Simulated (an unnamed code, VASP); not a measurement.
# Cross-check of CePd3 between VASP and the unnamed code, part 2 of 2

One calculation is typed for both programs; each brings its own data sets and cutoff. How far apart do they land?  The cell comes out of the VASP series on this material, whose earlier steps may have relaxed, scaled or displaced it; both programs get it as it stands.

VASP 6.6.1 and the unnamed code.

So far: The structure; VASP: relaxation of cell and atoms, LDA, DFT+U.

In doubt: a part-filled 4f shell, where there is one, can sit in one of many states, so energies may not be the lowest and differences between runs may mislead; derivatives with an open 4f shell can jump between states, which bears on forces and vibrations.

## (3) the unnamed code: relaxation of cell and atoms, LDA, DFT+U

Level of this step: the unnamed code beside VASP: Kohn-Sham DFT, plane waves, LDA, DFT+U (unnamed code).

The unnamed code runs on its default PAW (the set named soft_2) files.

The same cell, functional (in two slightly different forms), mesh and smearing now go to the unnamed code, which takes its cutoff from its data sets.

Contents of input.yaml:

```yaml
crystal:
  lattice:
    - [4.0758673061, 0.0, 0.0]
    - [0.0, 4.0758673061, 0.0]
    - [0.0, 0.0, 4.0758673061]
  atoms:
    - { symbol: Ce, position: [0.0, 0.0, 0.0], spin: 1.0 }
    - { symbol: Pd, position: [0.5, 0.5, 0.0] }
    - { symbol: Pd, position: [0.0, 0.5, 0.5] }
    - { symbol: Pd, position: [0.5, 0.0, 0.5] }
hamiltonian:
  xc: lda
  pseudopotentials: { kind: paw }
  hubbard: { sites: [{ species: Ce, l: f, u_eff: 6.0 }] }
magnetization:
  spin_polarized: true
kpoints:
  mp_grid: { grid: [8, 8, 8] }
scf:
  occupations: { method: methfessel_paxton, width: 0.15 }
relax:
  f_tol: 0.01
  max_steps: 60
  cell: { stress_tol: 0.05 }
output:
  forces: true
  stress: true
```

On the command line:

```
$ dft run input.yaml --threads 4 --pin off --max-ram 9216MiB --backend cpu --events-out ev --progress --plain --runs-dir out
```

Numbers of over 12 decimals in the logs are rounded to 6 here.

The program printed:

```text
Ce: projections on atomic orbitals take those of the free atom [Kr 4d10] 4f1 5s2 5p6 5d1 6s2, of charge +0.00 (hamiltonian.pseudopotentials.projection_atoms); the dataset's partial waves leave at most 1.4e-5 of an orbital's norm unspanned inside its sphere
Pd: projections on atomic orbitals take those of the free atom [Ar 3d10] 4s2 4p6 4d10, of charge +0.00 (hamiltonian.pseudopotentials.projection_atoms); the dataset's partial waves leave at most 1.0e-5 of an orbital's norm unspanned inside its sphere
band count auto-derived: 43, from the close of a first SCF at 41 (N_el = 66.0; filled up to band 33; 41 by the electrons, moments and atoms)
Engine: dft, aarch64-unknown-linux-gnu
Pseudopotentials: kind: paw
Pseudopotential: Ce, paw, valence charge 12, recommended cutoff 420 eV (normal), Ce.paw
Pseudopotential: Pd, paw, valence charge 18, recommended cutoff 420 eV (normal), Pd.paw
Functional definition: SPW92
  exchange = slater_x
  correlation = pw_c
Crystal: 4 atoms, lattice volume = 67.711 Å³
Basis set: ecut = 420 eV, 1357 PW (Γ)
Bands: 41, of which v1, the nominal top of the filled ones, is band 33 counted from 1 (32 counted from 0)
Symmetry: 48 space group operations
Space group: Pm-3m (ITA 221), of the structure as read, at distance tolerance 4.1e-5 Å
Magnetic group: BNS 221.92 (UNI 1594), of the structure as read, at distance tolerance 4.1e-5 Å
k-points: 35 of 512
Non-local potential: Ce, projectors of the file, l = 0: 3, l = 1: 2, l = 2: 2, l = 3: 3
Non-local potential: Pd, projectors of the file, l = 0: 2, l = 1: 2, l = 2: 2, l = 3: 1
PAW form: soft (Blöchl's): semilocal exchange-correlation on the pseudo side does not see the compensation charge
PAW frozen core: Ce, regenerated for the run's functional, and the local potential with it (the file was generated under x = pbe(κ = 0.804, μ = 0.219515), c = pbe(β = 0.066725))
PAW frozen core: Pd, regenerated for the run's functional, and the local potential with it (the file was generated under x = pbe(κ = 0.804, μ = 0.219515), c = pbe(β = 0.066725))
PAW one-centre angular grid: Ce, 590 points (default); XC on 64 Gauss nodes
PAW one-centre angular grid: Pd, 590 points (default); XC on 64 Gauss nodes
Initial density: superposition of atomic densities (chi_scale 0.1, normalization cell, long waves kept (reshape's long-wave potential 0.00 eV rms))
Starting moments: Σ|m| = 1 μB on 1 of 4 sites
Initial wavefunctions: pseudopotential atomic-orbital guess
Functional: x = slater, c = lda
SCF iter   1: F=—  HF=-26946.055244 eV  |F-HF|=—  |Δ(HF+E_count)|=         —  Δρ=1.51e-1 (↑1.50e-1 ↓1.51e-1)  dr2=6.61e1  dr2_m=1.51e-1  M=0.130 μB ∫|m|=0.462 μB  β_m=0.30  ethr=3.10e-3  ⟨swp⟩=5.0  Hψ=9805  notcnv=0
preconditioner: auto → Kerker (q_TF=auto, 2.717 Å⁻¹)  [metal: Δε(μ)=0.032 eV  Ē_g=7.745 eV  σ=0.150 eV  W_gap=0.18  n_scr=26 (ndim 8)  ℏωp=28.5 eV  f_vac=0.001  D(μ)=1.50/eV (n_scr^D=6)]
spin=Collinear: Kerker preconditioning applied to the charge; magnetization (m = ρ↑ − ρ↓) channel mixes plain (no charge-response kernel on spin).
SCF iter   2: F=—  HF=-26935.341091 eV  |F-HF|=—  |Δ(HF+E_count)|=    1.07e1  S|Δr|=    0.00e0  Δρ=7.46e-2 (↑7.46e-2 ↓7.29e-2)  dr2=1.10e1  dr2_m=9.62e-2  M=0.068 μB ∫|m|=0.246 μB  β_m=0.30  ethr=3.10e-3  ⟨swp⟩=3.5  Hψ=6780  notcnv=0  defer=118
SCF iter   3: F=—  HF=-26932.293548 eV  |F-HF|=—  |Δ(HF+E_count)|=    3.05e0  S|Δr|=    0.00e0  Δρ=3.53e-2 (↑3.47e-2 ↓3.53e-2)  dr2=1.67e0  dr2_m=4.29e-2  M=0.110 μB ∫|m|=0.247 μB  β_m=0.30  ethr=3.10e-3  ⟨swp⟩=5.4  Hψ=7076  notcnv=0  defer=60
SCF iter   4: F=—  HF=-26932.325401 eV  |F-HF|=—  |Δ(HF+E_count)|=   3.19e-2  S|Δr|=    0.00e0  Δρ=7.93e-2 (↑7.93e-2 ↓1.24e-2)  dr2=5.94e0  dr2_m=8.30e-1  M=0.803 μB ∫|m|=1.047 μB  β_m=1.00  ethr=2.53e-3  ⟨swp⟩=4.3  Hψ=7455  notcnv=0  defer=18
SCF iter   5: F=—  HF=-26931.872330 eV  |F-HF|=—  |Δ(HF+E_count)|=   4.53e-1  S|Δr|=    0.00e0  Δρ=2.27e-2 (↑2.27e-2 ↓2.09e-2)  dr2=2.12e-1  dr2_m=2.03e-1  M=0.252 μB ∫|m|=0.512 μB  β_m=0.30  ethr=2.53e-3  ⟨swp⟩=3.0  Hψ=4565  notcnv=0  defer=17
SCF iter   6: F=—  HF=-26932.015235 eV  |F-HF|=—  |Δ(HF+E_count)|=   1.43e-1  S|Δr|=    0.00e0  Δρ=1.64e-2 (↑1.64e-2 ↓1.04e-2)  dr2=4.02e-1  dr2_m=2.48e-2  M=0.444 μB ∫|m|=0.642 μB  β_m=1.00  ethr=3.22e-4  ⟨swp⟩=2.5  Hψ=5858  notcnv=0  defer=24
SCF iter   7: F=—  HF=-26932.004710 eV  |F-HF|=—  |Δ(HF+E_count)|=   1.05e-2  S|Δr|=    0.00e0  Δρ=1.08e-2 (↑1.08e-2 ↓5.77e-3)  dr2=2.80e-2  dr2_m=4.16e-2  M=0.211 μB ∫|m|=0.421 μB  β_m=0.30  ethr=3.22e-4  ⟨swp⟩=2.7  Hψ=5192  notcnv=0  defer=26
SCF iter   8: F=—  HF=-26932.020038 eV  |F-HF|=—  |Δ(HF+E_count)|=   1.53e-2  S|Δr|=    0.00e0  Δρ=7.93e-3 (↑7.93e-3 ↓3.06e-3)  dr2=5.27e-2  dr2_m=1.20e-2  M=0.203 μB ∫|m|=0.389 μB  β_m=0.30  ethr=4.24e-5  ⟨swp⟩=2.1  Hψ=3892  notcnv=0  defer=24
Mixer restart at iter 8: flushing history
spin-set hold released at iteration 8 (site moments contracting): the magnetisation degrees of freedom join the quasi-Newton model from the next iteration; the mixer history was flushed
[...]
F+E_penalty+E_count = -26933.09017052 eV   max|allowed force component| = 4.575e-29 eV/Å   (the final SCF, on the basis selected at the relaxed cell)
  cell:  # Å, volume = 69.4793 Å³
    - [4.106415, 0, 0]
    - [0, 4.113357, 0]
    - [0, 0, 4.113357]
  atoms:
    - { symbol: Ce, position: [0, 0, 0] }
    - { symbol: Pd, position: [0.5, 0.500000, 0] }
    - { symbol: Pd, position: [0, 0.500000, 0.500000] }
    - { symbol: Pd, position: [0.5, 0, 0.500000] }
--- Search for a lower minimum behind the relaxation: the rows below count on from the relaxation's ---
Stability of the state it starts from, as read at its close in the collinear treatment: not read, because cold or Methfessel-Paxton smearing, or corrected tetrahedra, fill the levels in a way that the test cannot read (fill_not_monotonic); its run was given moments
iter 1 solved again at ethr=1.51e-8 eV; its pass at ethr=3.10e-3 eV (dr2=9.96e-6 eV) is discarded
SCF iter   1: F=—  HF=-26933.090171 eV  |F-HF|=—  |Δ(HF+E_count)|=         —  Δρ=1.68e-7 (↑1.43e-7 ↓1.68e-7)  dr2=1.48e-11  dr2_m=6.32e-13  M=1.023 μB ∫|m|=1.072 μB  β_m=0.30  ethr=1.51e-8  ⟨swp⟩=4.9  Hψ=44429  notcnv=0
eigensolver tolerance schedule: the retry pair's looser diagonalisation over-reported the residual by 671108.48 of it (diagonalisation noise at an unbounded share of the residual, at the tolerance the schedule requests for it); recorded, not acted on — ethr = c·dr2/N_el stays at c = 1.0e-1
preconditioner: auto → Kerker (q_TF=auto, 2.705 Å⁻¹)  [metal: Δε(μ)=0.092 eV  Ē_g=8.441 eV  σ=0.150 eV  W_gap=0.46  n_scr=26 (ndim 8)  ℏωp=28.2 eV  f_vac=0.002  D(μ)=1.60/eV (n_scr^D=6)]
spin=Collinear: Kerker preconditioning applied to the charge; magnetization (m = ρ↑ − ρ↓) channel mixes plain (no charge-response kernel on spin).
SCF iter   2: F=-26933.090171 eV  HF=-26933.090171 eV  |F-HF|=1.46e-11  |Δ(HF+E_count)|=   4.42e-7  S|Δr|=    0.00e0  Δρ=6.64e-8 (↑5.65e-8 ↓6.64e-8)  dr2=1.45e-11  dr2_m=4.16e-14  M=1.023 μB ∫|m|=1.072 μB  ethr=1.00e-12  ⟨swp⟩=5.3  Hψ=21669  notcnv=0
SCF 1 converged in 2 iterations: F = -26933.090171 eV  dr2 = 1.45e-11
WARN: a single-point calculation of the run's input, under the relaxation's own `scf.mixing.negative_modes` where the relaxation goes by `scf.lower_state_search: light` itself or types `scf.max_iter`, was made at the relaxed geometry, from the density of the relaxation's final state, in 2 SCF iterations in all. It converged -0.0 meV from the relaxation's final energy, with moments (0.97, 0.00, 0.00, 0.00 Bohr magnetons, atom by atom), which does not count as lower, and the relaxation's result stands. No further magnetic order was relaxed to its end, and one can end lower (see `relax.adjacent_minimum`). [rest of the remark cut]
SCF converged after 5 iterations
Stability not checked: this state was not tested for a lower state beside it, because cold or Methfessel-Paxton smearing, or corrected tetrahedra, fill the levels in a way that the test cannot read (fill_not_monotonic; see scf.lower_state_search)
Magnetization: 1.0231 μB (33.5115 up, 32.4885 down)
Absolute magnetization: 1.0570 μB (∫|ρ↑−ρ↓|, with the PAW one-centre terms)
Spin contamination: 0.0202 ħ² per cell (⟨S²⟩ above its minimum at these occupations)
Per-site moments (μB) at R_I (Å): [(0.970246, 1.198778), (0.00129571, 1.198778), (-0.00176272, 1.198778), (0.00129571, 1.198778)]
Free energy (F): -26933.090171 eV
Harris-Foulkes:  -26933.090171 eV  (|F-HF|=1.46e-11)
Internal energy: -26933.092911 eV  (E = F + TS)
E sigma→0 (E₀):  -26933.090856 eV
Entropy (-TS):   0.002740 eV (0.685 meV/atom)
Fermi energy:    18.265946 eV
Step filling:    the computed levels leave a gap of 0.0001 eV = 0.0 smearing widths at the electron count; against every level under it full and every level over it empty, smearing changes F+E_penalty+E_count by -0.073 meV and its σ→0 estimate by -0.759 meV
--- Per-component energies (eV) ---
  E_band       = -432.182578
  E_kinetic    = 1920.848061
  E_local      = -6349.192930  (includes V_loc(G=0)·N_el)
  E_nonlocal   = 637.327158
  E_hartree    = 2608.033135
  E_xc         = -726.838180
  E_vxc        = -884.238657  (∫ρ·V_xc dr)
  E_hubbard    = 0.440617  (on-site DFT+U / exact-exchange correction)
  E_vhub       = -2.521488  (the Hubbard potential's part of the band-sum identity)
  E_paw        = -16175.289229  (= ΣΔE_a)
  E_vpaw       = -970.471523  (= ΣTr[D̂ρ^β])
  E_aug_tail   = 0.000545  (compensation charges beyond the density's cutoff)
  E_ewald      = -8850.899640
  E_core_change = 2.477552  (= ΣΔE_core)
  E_smearing   = 0.002740  (= −TS)
  E_closure    = 0.000000  (closes the sum)
  Σ components = -26933.090171   (vs F -26933.090171, Δ=0.00e0)
--- Forces (eV/Å), atoms counted from 1 ---
  atom   1  Ce     0.00000000     0.00000000    -0.00000000
  atom   2  Pd    -0.00000000    -0.00000000     0.00000000
  atom   3  Pd     0.00000000    -0.00000000     0.00000000
  atom   4  Pd    -0.00000000    -0.00000000     0.00000000
  max |Σ_I F_I| component: 1.20e-28 eV/Å
--- Stress (GPa, compression-positive) ---
       -0.000280      -0.000000      -0.000000
       -0.000000       0.005039      -0.000000
       -0.000000      -0.000000       0.005039
  P = ⅓ Tr σ = 0.0033 GPa (0.033 kbar)
--- Band table (eV; the first three rows and the last of 150) ---
  k-point 0 ↑: bands = [... 29 lower, 17.7566, 18.2336, 18.2390, 18.2390, 21.9698, 21.9794, 22.0022, 22.0425, ... 6 higher]
  k-point 1 ↑: bands = [... 29 lower, 17.6545, 17.9526, 17.9622, 18.2393, 20.8140, 21.8432, 21.9295, 21.9415, ... 6 higher]
  k-point 2 ↑: bands = [... 29 lower, 17.2921, 17.3368, 17.4295, 18.2401, 19.3520, 21.3816, 21.4933, 21.5395, ... 6 higher]
  k-point 74 ↓: bands = [... 29 lower, 17.9037, 17.9072, 18.9938, 20.9254, 20.9604, 20.9604, 21.6669, 21.6669, ... 6 higher]
--- Relaxed structure (7 steps of the walk, 5 accepted, 2 SCFs on fresh bases) ---
  F+E_penalty+E_count = -26933.09017052 eV   max|allowed force component| = 4.575e-29 eV/Å   (the final SCF, on the basis selected at the relaxed cell)
  cell:  # Å, volume = 69.4793 Å³
    - [4.106415, 0, 0]
    - [0, 4.113357, 0]
    - [0, 0, 4.113357]
  atoms:
    - { symbol: Ce, position: [0, 0, 0] }
    - { symbol: Pd, position: [0.5, 0.500000, 0] }
    - { symbol: Pd, position: [0, 0.500000, 0.500000] }
    - { symbol: Pd, position: [0.5, 0, 0.500000] }
```

Elapsed: 2.4 min, on 4 threads of Arm Neoverse V1, shared host; peak memory 1.5 GiB; 9.2 min of CPU time.

## (4) Side by side

Known differences besides the PAW data sets themselves: U acts on the PAW sphere in VASP and on atomic orbitals in the unnamed code, so only states and trends compare; the two LDA forms differ slightly; both relaxations stop at a tolerance, which leaves soft axes loose, and VASP keeps its plane-wave basis; the data sets hold 66 valence electrons in the unnamed code (default PAW (the set named soft_2) files) and 42 in VASP; the cutoff is 420 eV in the unnamed code and 450 eV in VASP; the unnamed code makes its cores anew for this functional, VASP keeps those of its LDA data sets; the unnamed code adds a Pulay correction to the stress that steers its cell, VASP none; site moments are counted in spheres of each program's own size. Total energies have different zeros and are not compared.

The two programs side by side:

| quantity | unnamed code | VASP | difference |
| --- | --- | --- | --- |
| volume (Å³) | 69.48 | 67.66 | +2.69 % |
| edge a after relaxation, in the typed setting (Å) | 4.106 | 4.075 | +0.78 % |
| edge b after relaxation, in the typed setting (Å) | 4.113 | 4.075 | +0.95 % |
| total moment (μB) | 1.02 | -0.21 | +1.23 |
| moment on Ce1 (μB) | 0.97 | -0.25 | +1.22 |

By their total or site moments the two runs ended in different magnetic states; the other differences may follow from that, so they don't measure the programs' precision. The walks stopped with 0.00 GPa left in the unnamed code and 0.02 GPa in VASP; each walk ends within a tolerance, so the volume difference is uncertain by about these residues over the bulk modulus, most in soft cells.

A further unnamed-code single point at VASP's end cell gives 4.10 GPa where VASP has 0.02 GPa.

## (5) Further runs

The difference is large enough to ask for its cause, so further runs change the set-up of one program at a time, as the table lists.

| run | difference in total moment (μB) |
| --- | --- |
| as above | 1.2 |
| a start from the moments at which VASP ended, with the unnamed code's search for lower states switched off | -0.063 |

The further unnamed-code run took 23 s on 4 threads of Arm Neoverse V1, shared host.

## (6) Results

| Quantity | Value |
| --- | --- |
| difference in total moment (relaxation of cell and atoms, LDA, DFT+U) | 1.2 μB |

The difference in total moment is 1.2 μB (relaxation of cell and atoms, LDA, DFT+U). The runs ended with unlike moments, so this pair says little about numerical agreement. A pressure difference of 4.08 GPa at VASP's end cell goes with 2.7 % of volume. For relaxation of cell and atoms, LDA, DFT+U: with a start from the moments at which VASP ended, with the unnamed code's search for lower states switched off the difference in total moment shrinks in size, from 1.2 to -0.063 μB. In the unnamed code the state reached from VASP's moments (total -0.27 μB) lies 266 meV/atom above the first one. How closely two codes agree says nothing of how well the functional describes the real material.

[Lines on the potential files, build, host, timing and source positions are cut from VASP's logs without a mark.]

[Logs are printed without paths, hosts, clocks, repeated set-up lines and the standing remarks that a program may print on its own settings, such as how far it seeks lower states.]

[Hosts, paths, dates, database ids (printed as entryN), source tags and the programs' standing remarks are cut or masked in the printed files.]
